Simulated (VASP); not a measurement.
# TlSbS2 under changes of volume

One of the cells (25.254 Å³/atom); the others are scaled copies at fixed shape and fractional positions:

```xyz
4
Lattice="4.1500 0.0000 0.0000 0.0000 4.1500 0.0000 0.0000 0.0000 5.8654" Properties=species:S:1:pos:R:3 pbc="T T T"
Tl    0.0000    0.0000    0.0000
Sb    2.0750    2.0750    2.9327
S     2.0750    2.0750    0.0000
S     0.0000    0.0000    2.9327
```

The cell comes from a database or a generator and needn't be the stable form of this composition.

- Program: VASP 6.6.1
- Functional: PBE
- Potentials or basis: VASP PAW PBE potentials, release 64 (Tl_d, Sb, S)
- Cutoff: 520 eV
- k mesh: 7 × 7 × 5
- Occupations: fermi-dirac, width 0.05 eV
- Spin: no spin polarisation

| volume (Å³/atom) | energy over the lowest point (meV/atom) | pressure (GPa) |
| --- | --- | --- |
| 23.273 | 14.52 | 3.7 |
| 23.769 | 5.16 | 2.3 |
| 24.264 | 0.00 | 1.0 |
| 25.254 | ? | ? |
| 25.749 | 5.41 | -2.1 |
| 26.244 | 12.97 | -2.9 |

**Question.** What does the run at 25.254 Å³/atom give?

**Answer.** Energy over the lowest point 0.51 meV/atom; pressure -1.1 GPa.

Worked out: A Birch-Murnaghan fit of order 3 (a polynomial in V^(-2/3)) to the other rows has its minimum at 24.71 Å³/atom with B0 = V·E''(V) = 54 GPa and B' = 4.7 at fixed shape and positions, which overstates the stiffness. It gives 0.51 meV/atom at 25.254 Å³/atom, against the run's 0.51, and -dE/dV = -1.1 GPa, against -1.1.

Energies are extrapolated to zero smearing.

Cost: 6 timed runs behind this (PBE equation of state; inputs of 4 atoms) took 50 to 55 s of wall time each (median 52 s), on one MPI rank of Intel Xeon Platinum 8488C (Sapphire Rapids). Launch command: `mpirun -np 1 vasp_std > vasp.out`. The hosts were shared with other jobs, which can slow a run.
